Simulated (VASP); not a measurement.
A run of VASP 6.6.1 is set up as follows.

POSCAR

```
BaC2
1.0
   -2.2035210000      2.2035210000      3.6344930000
    2.2035210000     -2.2035210000      3.6344930000
    2.2035210000      2.2035210000     -3.6344930000
Ba C
1 2
Direct
    0.0000000000      0.0000000000      0.0000000000
    0.4129920000      0.4129920000      0.0000000000
    0.5870080000      0.5870080000      0.0000000000
```

INCAR.step1

```
SYSTEM = BaC2
PREC = Accurate
ENCUT = 520
EDIFF = 1E-6
ISMEAR = 0
SIGMA = 0.02
LREAL = .False.
LASPH = .True.
NELM = 60
ALGO = Normal
ISIF = 2
LWAVE = .False.
LCHARG = .True.
MAGMOM = 0 0 0 0 0 0 0 0 0
LORBIT = 11
LSORBIT = .True.
GGA_COMPAT = .False.
GGA = PE
NBANDS = 31
```

File KPOINTS.step1:

```
Automatic mesh
0
Gamma
  8 8 8
  0 0 0
```

Contents of INCAR.step2:

```
SYSTEM = BaC2
PREC = Accurate
ENCUT = 520
EDIFF = 1E-6
ISMEAR = 0
SIGMA = 0.05
LREAL = .False.
LASPH = .True.
NELM = 60
ALGO = Normal
ISIF = 2
LWAVE = .False.
LCHARG = .False.
MAGMOM = 0 0 0 0 0 0 0 0 0
LORBIT = 11
LSORBIT = .True.
GGA_COMPAT = .False.
GGA = PE
NBANDS = 31
ICHARG = 11
```

The input KPOINTS.step2:

```
path GXYSGZS1NPY1Z,XP
15
line-mode
reciprocal
 0.0000000000  0.0000000000  0.0000000000  G
 0.0000000000  0.0000000000  0.5000000000  X

 0.0000000000  0.0000000000  0.5000000000  X
-0.1837878166  0.1837878166  0.5000000000  Y

-0.1837878166  0.1837878166  0.5000000000  Y
-0.3418939083  0.3418939083  0.3418939083  S

-0.3418939083  0.3418939083  0.3418939083  S
 0.0000000000  0.0000000000  0.0000000000  G

 0.0000000000  0.0000000000  0.0000000000  G
 0.5000000000  0.5000000000 -0.5000000000  Z

 0.5000000000  0.5000000000 -0.5000000000  Z
 0.3418939083  0.6581060917 -0.3418939083  S1

 0.3418939083  0.6581060917 -0.3418939083  S1
 0.0000000000  0.5000000000  0.0000000000  N

 0.0000000000  0.5000000000  0.0000000000  N
 0.2500000000  0.2500000000  0.2500000000  P

 0.2500000000  0.2500000000  0.2500000000  P
 0.5000000000  0.5000000000 -0.1837878166  Y1

 0.5000000000  0.5000000000 -0.1837878166  Y1
 0.5000000000  0.5000000000 -0.5000000000  Z

 0.0000000000  0.0000000000  0.5000000000  X
 0.2500000000  0.2500000000  0.2500000000  P
```

Potentials or basis: VASP PAW PBE potentials, release 64 (Ba_sv, C).

Launch:

```bash
$ cat potpaw_PBE.64/Ba_sv/POTCAR potpaw_PBE.64/C/POTCAR > POTCAR
$ cp INCAR.step1 INCAR
$ cp KPOINTS.step1 KPOINTS
$ mpirun -np 1 vasp_ncl > vasp.out
$ cp INCAR.step2 INCAR
$ cp KPOINTS.step2 KPOINTS
$ mpirun -np 1 vasp_ncl > vasp.out
```

**Question.** Estimate the net moment.

**Answer.** 0.00 μB per cell.

Moments on the atoms (μB; x, y, z):
```
Ba  0.00 0.00 0.00
C   0.00 0.00 0.00
C   0.00 0.00 0.00
```

Cost: the PBE band structure with spin-orbit coupling behind this (3 atoms in its input) took 4.8 min on one MPI rank of Intel Xeon 6975P-C (Granite Rapids). The host was shared, so the time is rough.
